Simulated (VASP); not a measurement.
# ZrIn (P4/mmm) in VASP: single point with PBEsol

Aim: the single point of ZrIn with PBEsol.

All numbers are computed with VASP 6.6.1; they aren't measurements. Logs are shortened: lines on timing, memory, paths and dates and some standing lists are left out, and cuts for length are marked.

### 1 The cell of the first run

Symmetry: P4/mmm, No. 123, tetragonal system. The conventional cell has a = 3.141 Å, b = 3.141 Å, c = 4.454 Å, α = 90.00°, β = 90.00°, γ = 90.00°. Zr (site symmetry 4/mmm) has 4 Zr at 3.14 Å and 8 In at 3.15 Å within 4.1 Å. In (site symmetry 4/mmm) has 4 In at 3.14 Å and 8 Zr at 3.15 Å within 4.1 Å.

### 2 Single point, PBEsol

File POSCAR:

```
ZrIn
1.0
    3.1406490000      0.0000000000      0.0000000000
    0.0000000000      3.1406490000      0.0000000000
    0.0000000000      0.0000000000      4.4541010000
Zr In
1 1
Direct
    0.0000000000      0.0000000000      0.0000000000
    0.5000000000      0.5000000000      0.5000000000
```

File INCAR.step1:

```
SYSTEM = ZrIn
  PREC = Accurate
  ENCUT = 400
  EDIFF = 1E-6
  ISMEAR = -1
  SIGMA = 0.15
  LREAL = .False.
  LASPH = .True.
  NELM = 120
  ALGO = Normal
  ISIF = 2
  LWAVE = .False.
  LCHARG = .True.
  LMAXMIX = 4
  GGA = PS
  NBANDS = 20
  GGA_COMPAT = .False.
  NEDOS = 2001
  LORBIT = 11
```

File KPOINTS.step1:

```
Automatic mesh
0
Gamma
  7 7 5
  0 0 0
```

File INCAR.step2:

```
SYSTEM = ZrIn
  PREC = Accurate
  ENCUT = 400
  EDIFF = 1E-6
  ISMEAR = -5
  SIGMA = 0.15
  LREAL = .False.
  LASPH = .True.
  NELM = 120
  ALGO = Normal
  ISIF = 2
  LWAVE = .False.
  LCHARG = .False.
  LMAXMIX = 4
  GGA = PS
  LORBIT = 11
  NEDOS = 1001
  ICHARG = 11
  GGA_COMPAT = .False.
```

File KPOINTS.step2:

```
Automatic mesh
0
Gamma
  11 11 8
  0 0 0
```

Potentials or basis: VASP PAW PBE potentials, release 64 (Zr_sv, In_d).

The run is started by

```
cat potpaw_PBE.64/Zr_sv/POTCAR potpaw_PBE.64/In_d/POTCAR > POTCAR
cp INCAR.step1 INCAR
cp KPOINTS.step1 KPOINTS
mpirun -np 1 vasp_std > vasp.out
cp INCAR.step2 INCAR
cp KPOINTS.step2 KPOINTS
mpirun -np 1 vasp_std > vasp.out
```

OUTCAR:

```text
SYSTEM = ZrIn
   PREC = Accurate
   ENCUT = 400
   EDIFF = 1E-6
   ISMEAR = -5
   LREAL = .False.
   LASPH = .True.
   NELM = 120
   ISIF = 2
   GGA = PS
   LORBIT = 11
   ICHARG = 11

 ion  position               nearest neighbor table
   1  0.000  0.000  0.000-   2 3.15   2 3.15   2 3.15   2 3.15   2 3.15   2 3.15   2 3.15   2 3.15

   2  0.500  0.500  0.500-   1 3.15   1 3.15   1 3.15   1 3.15   1 3.15   1 3.15   1 3.15   1 3.15

  LATTYP: Found a simple tetragonal cell.
 ALAT       =     3.1406490000
 C/A-ratio  =     1.4182103763

  Lattice vectors:

 A1 = (   3.1406490000,   0.0000000000,   0.0000000000)
 A2 = (   0.0000000000,   3.1406490000,   0.0000000000)
 A3 = (   0.0000000000,   0.0000000000,   4.4541010000)

Analysis of symmetry for initial positions (statically):
=====================================================================
 Subroutine PRICEL returns:
 Original cell was already a primitive cell.

 Routine SETGRP: Setting up the symmetry group for a
 simple tetragonal supercell.

 Subroutine GETGRP returns: Found 16 space group operations
 (whereof 16 operations were pure point group operations)
 out of a pool of 16 trial point group operations.

The static configuration has the point symmetry D_4h.

Analysis of symmetry for dynamics (positions and initial velocities):
=====================================================================
 Subroutine PRICEL returns:
 Original cell was already a primitive cell.

 Routine SETGRP: Setting up the symmetry group for a
 simple tetragonal supercell.

 Subroutine GETGRP returns: Found 16 space group operations
 (whereof 16 operations were pure point group operations)
 out of a pool of 16 trial point group operations.

The dynamic configuration has the point symmetry D_4h.

 Subroutine INISYM returns: Found 16 space group operations
 (whereof 16 operations are pure point group operations),
 and found     1 'primitive' translations

----------------------------------------------------------------------------------------

                                     Primitive cell

  volume of cell :      43.9338

  direct lattice vectors                    reciprocal lattice vectors
     3.140649000  0.000000000  0.000000000     0.318405527  0.000000000  0.000000000
     0.000000000  3.140649000  0.000000000     0.000000000  0.318405527  0.000000000
     0.000000000  0.000000000  4.454101000     0.000000000  0.000000000  0.224512197

  length of vectors
     3.140649000  3.140649000  4.454101000     0.318405527  0.318405527  0.224512197

  position of ions in fractional coordinates (direct lattice)
     0.000000000  0.000000000  0.000000000
     0.500000000  0.500000000  0.500000000

  ion indices of the primitive-cell ions
   primitive index   ion index
                 1           1
                 2           2

----------------------------------------------------------------------------------------

 KPOINTS: Automatic mesh

Automatic generation of k-mesh.
 Grid dimensions read from file:
 generate k-points for:   11   11    8

 Generating k-lattice:

  Cartesian coordinates                     Fractional coordinates (reciprocal lattice)
     0.028945957  0.000000000  0.000000000     0.090909091  0.000000000  0.000000000
     0.000000000  0.028945957  0.000000000     0.000000000  0.090909091  0.000000000
     0.000000000  0.000000000  0.028064025     0.000000000  0.000000000  0.125000000

  Length of vectors
     0.028945957  0.028945957  0.028064025

  Shift w.r.t. Gamma in fractional coordinates (k-lattice)
     0.000000000  0.000000000  0.000000000

 TETIRR: Found   1444 inequivalent tetrahedra from     5808

 Subroutine IBZKPT returns following result:
 ===========================================

 Found    105 irreducible k-points:

 Following reciprocal coordinates:
            Coordinates               Weight
  0.000000  0.000000  0.000000      1.000000
  0.090909  0.000000  0.000000      4.000000
  0.181818  0.000000  0.000000      4.000000
  0.272727  0.000000  0.000000      4.000000
  0.363636  0.000000  0.000000      4.000000
  0.454545  0.000000  0.000000      4.000000
[... 16 lines left out ...]
  0.090909  0.000000  0.125000      8.000000
  0.181818  0.000000  0.125000      8.000000
 [... further k-points ...]
   k-points           NKPTS =    105   k-points in BZ     NKDIM =    105   number of bands    NBANDS=     16
   number of dos      NEDOS =   1001   number of ions     NIONS =      2
   total plane-waves  NPLWV =  12000
   dimension x,y,z NGX =    20 NGY =   20 NGZ =   30
   dimension x,y,z NGXF=    40 NGYF=   40 NGZF=   60
   ions per type =               1   1
   NGX,Y,Z   is equivalent  to a cutoff of  10.59, 10.59, 11.20 a.u.
   NGXF,Y,Z  is equivalent  to a cutoff of  21.17, 21.17, 22.39 a.u.
 SYSTEM =  ZrIn
   PREC   = accura    normal or accurate (medium, high low for compatibility)
   ISTART =      0    job   : 0-new  1-cont  2-samecut
   ICHARG =     11    charge: 1-file 2-atom 10-const
   ISPIN  =      1    spin polarized calculation?
   LNONCOLLINEAR =      F non collinear calculations
   LSORBIT =      F    spin-orbit coupling
   LASPH  =      T    aspherical Exc in radial PAW
   ENCUT  =  400.0 eV  29.40 Ry    5.42 a.u.   5.12  5.12  7.26*2*pi/ulx,y,z
   NELM   =    120;   NELMIN=  2; NELMDL=  0     # of ELM steps
   EDIFF  = 0.1E-05   stopping-criterion for ELM
   LREAL  =      F    real-space projection
   EDIFFG = 0.1E-04   stopping-criterion for IOM
   NSW    =      0    number of steps for IOM
   IBRION =     -1    ionic relax: 0-MD 1-quasi-New 2-CG
   NFREE  =      0    steps in history (QN), initial steepest desc. (CG)
   ISIF   =      2    stress and relaxation
   ISYM   =      2    0-nonsym 1-usesym 2-fastsym
   POTIM  = 0.5000    time-step for ionic-motion
   TEBEG  =    0.0;   TEEND  =   0.0 temperature during run
   PSTRESS=    0.0 pullay stress
   NELECT =      25.0000    total number of electrons
   NUPDOWN=      -1.0000    fix difference up-down
   EMIN   =  10.00;   EMAX   =-10.00  energy-range for DOS
   EFERMI =   0.00;   METHOD = LEGACY
   ISMEAR =    -5;   SIGMA  =   0.15  broadening in eV -4-tet -1-fermi 0-gaus
   EFERMI_NEDOS =   21; number of points for ismear=-14 and -15
   IALGO  =     38    algorithm
   IMIX   =      4    mixing-type and parameters
     AMIX     =   0.40;   BMIX     =  1.00
     AMIX_MAG =   1.60;   BMIX_MAG =  1.00
  volume/ion in A,a.u.               =      21.97       148.24
  Fermi-wavevector in a.u.,A,eV,Ry     =   1.356611  2.563622 25.040058  1.840392
  Thomas-Fermi vector in A             =   2.483599
   LORBIT       =     11    0 simple, 1 ext, 2 COOP (PROOUT), +10 PAW based schemes
   GGA     = PS    functional components
   LHFCALC =     F    Hartree Fock is set to
   AEXX    =    0.0000 exact exchange contribution
   IVDW    =     0    specifies the selected vdW correction
   LEPSILON=     F    determine dielectric tensor
   LRPA    =     F    only Hartree local field effects (RPA)
 non-spin polarized calculation
 Fermi weights with tetrahedron method with Bloechl corrections
  energy-cutoff  :      400.00
  volume of cell :       43.93
 maximum number of plane-waves:       830

 number of electron      24.9999979 magnetization

 Free energy of the ion-electron system (eV)
  ---------------------------------------------------
  ext. energy  EPLUGINS =         0.00000000
  ---------------------------------------------------
  free energy    TOTEN  =       -12.83391306 eV

  energy without entropy =      -12.83391306  energy(sigma->0) =      -12.83391306

 E-fermi :   9.3825     XC(G=0): -11.3828

 val. band max:        9.4132968759   @ k =   0.3636   0.1818   0.1250
 cond. band min:       9.3180237903   @ k =   0.2727   0.2727   0.2500
 fundamental gap:     -0.0952730855
 Fermi energy:         9.3824810479

 k-point     1 :       0.0000    0.0000    0.0000
  band No.  band energies     occupation
      1     -39.4224      2.00000
      2     -17.6376      2.00000
      3     -17.1146      2.00000
      4     -17.1146      2.00000
      5      -5.2115      2.00000
      6      -4.9519      2.00000
[... 8 lines left out ...]
     15      12.2179      0.00000
     16      13.7007      0.00000

 k-point     2 :       0.0909    0.0000    0.0000
  band No.  band energies     occupation
      1     -39.4177      2.00000
      2     -17.6320      2.00000
      3     -17.1671      2.00000
      4     -17.1101      2.00000
      5      -5.1855      2.00000
      6      -4.9347      2.00000
[... 8 lines left out ...]
     15      12.4116      0.00000
     16      13.3330      0.00000

 k-point     3 :       0.1818    0.0000    0.0000
  band No.  band energies     occupation
      1     -39.4049      2.00000
      2     -17.6169      2.00000
      3     -17.3058      2.00000
      4     -17.0984      2.00000
      5      -5.1275      2.00000
      6      -4.8771      2.00000
[... 8 lines left out ...]
     15      12.6344      0.00000
     16      12.9411      0.00000

 k-point     4 :       0.2727    0.0000    0.0000
  band No.  band energies     occupation
      1     -39.3882      2.00000
      2     -17.5971      2.00000
      3     -17.4827      2.00000
      4     -17.0828      2.00000
      5      -5.0756      2.00000
      6      -4.8296      2.00000
[... 8 lines left out ...]
     15      12.3145      0.00000
     16      12.3480      0.00000
[... 324 lines left out ...]
 k-point    22 :       0.0000    0.0000    0.1250
  band No.  band energies     occupation
      1     -39.4223      2.00000
      2     -17.6423      2.00000
      3     -17.1147      2.00000
      4     -17.1147      2.00000
      5      -5.2107      2.00000
      6      -4.9463      2.00000
[... 8 lines left out ...]
     15      12.0089      0.00000
     16      13.6968      0.00000

 k-point    23 :       0.0909    0.0000    0.1250
  band No.  band energies     occupation
      1     -39.4176      2.00000
      2     -17.6365      2.00000
      3     -17.1671      2.00000
      4     -17.1103      2.00000
      5      -5.1848      2.00000
      6      -4.9293      2.00000
[... 8 lines left out ...]
     15      12.1180      0.00000
     16      13.3707      0.00000

 k-point    24 :       0.1818    0.0000    0.1250
  band No.  band energies     occupation
      1     -39.4048      2.00000
      2     -17.6209      2.00000
      3     -17.3055      2.00000
      4     -17.0983      2.00000
      5      -5.1269      2.00000
      6      -4.8726      2.00000
[... 8 lines left out ...]
     15      12.4063      0.00000
     16      12.7206      0.00000

 [... further k-points ...]

------------------------ aborting loop because EDIFF is reached ----------------------------------------

  FORCE on cell =-STRESS in cart. coord.  units (eV):
  Direction    XX          YY          ZZ          XY          YZ          ZX
  --------------------------------------------------------------------------------------
  -------------------------------------------------------------------------------------
  Total       -0.9611562     -0.9611562     -0.8752535      0.0000000     -0.0000000      0.0000000
  in kB      -35.0514272    -35.0514272    -31.9187288      0.0000000     -0.0000000      0.0000000
  external PRESSURE =     -34.0071944 kB  Pullay stress =       0.0000000 kB

 VOLUME and BASIS-vectors are now :
 -----------------------------------------------------------------------------
  energy-cutoff  :      400.00
  volume of cell :       43.93
      direct lattice vectors                 reciprocal lattice vectors
     3.140649000  0.000000000  0.000000000     0.318405527  0.000000000  0.000000000
     0.000000000  3.140649000  0.000000000     0.000000000  0.318405527  0.000000000
     0.000000000  0.000000000  4.454101000     0.000000000  0.000000000  0.224512197

 POSITION                                       TOTAL-FORCE (eV/Angst)
 -----------------------------------------------------------------------------------
      0.00000      0.00000      0.00000         0.000000      0.000000      0.000000
      1.57032      1.57032      2.22705         0.000000      0.000000      0.000000
 -----------------------------------------------------------------------------------
    total drift:                                0.000000      0.000000      0.000000

  FREE ENERGIE OF THE ION-ELECTRON SYSTEM (eV)
  ---------------------------------------------------
  free  energy   TOTEN  =       -12.8339130614 eV

  energy  without entropy=      -12.8339130614  energy(sigma->0) =      -12.83391306

 total charge

# of ion       s       p       d       tot
------------------------------------------
    1        2.172   5.954   1.677   9.803
    2        0.862   0.849   9.844  11.555
--------------------------------------------------
tot          3.034   6.804  11.520  21.358
```

Wall time 32 s (1 thread of Intel Xeon 8481C, shared host); peak memory 0.18 GiB.

Results:

- Valence electrons inside the program's atomic spheres: Zr 9.80; In 11.55

Levels at points of the mesh, in eV from the Fermi level:
| k point | band 11 | band 12 | band 13 | band 14 | band 15 | band 16 |
| --- | --- | --- | --- | --- | --- | --- |
| (0.00, 0.00, 0.00) | -1.74 | -1.10 | -0.29 | 2.84 | 2.84 | 4.32 |
| (0.00, 0.00, 0.50) | -4.96 | -1.12 | 0.53 | 1.80 | 1.80 | 4.29 |

Caveat: the PAW data sets were made with another functional, which shifts forces and pressure a little; spin-orbit coupling is left out, which moves the levels of the heavy elements.
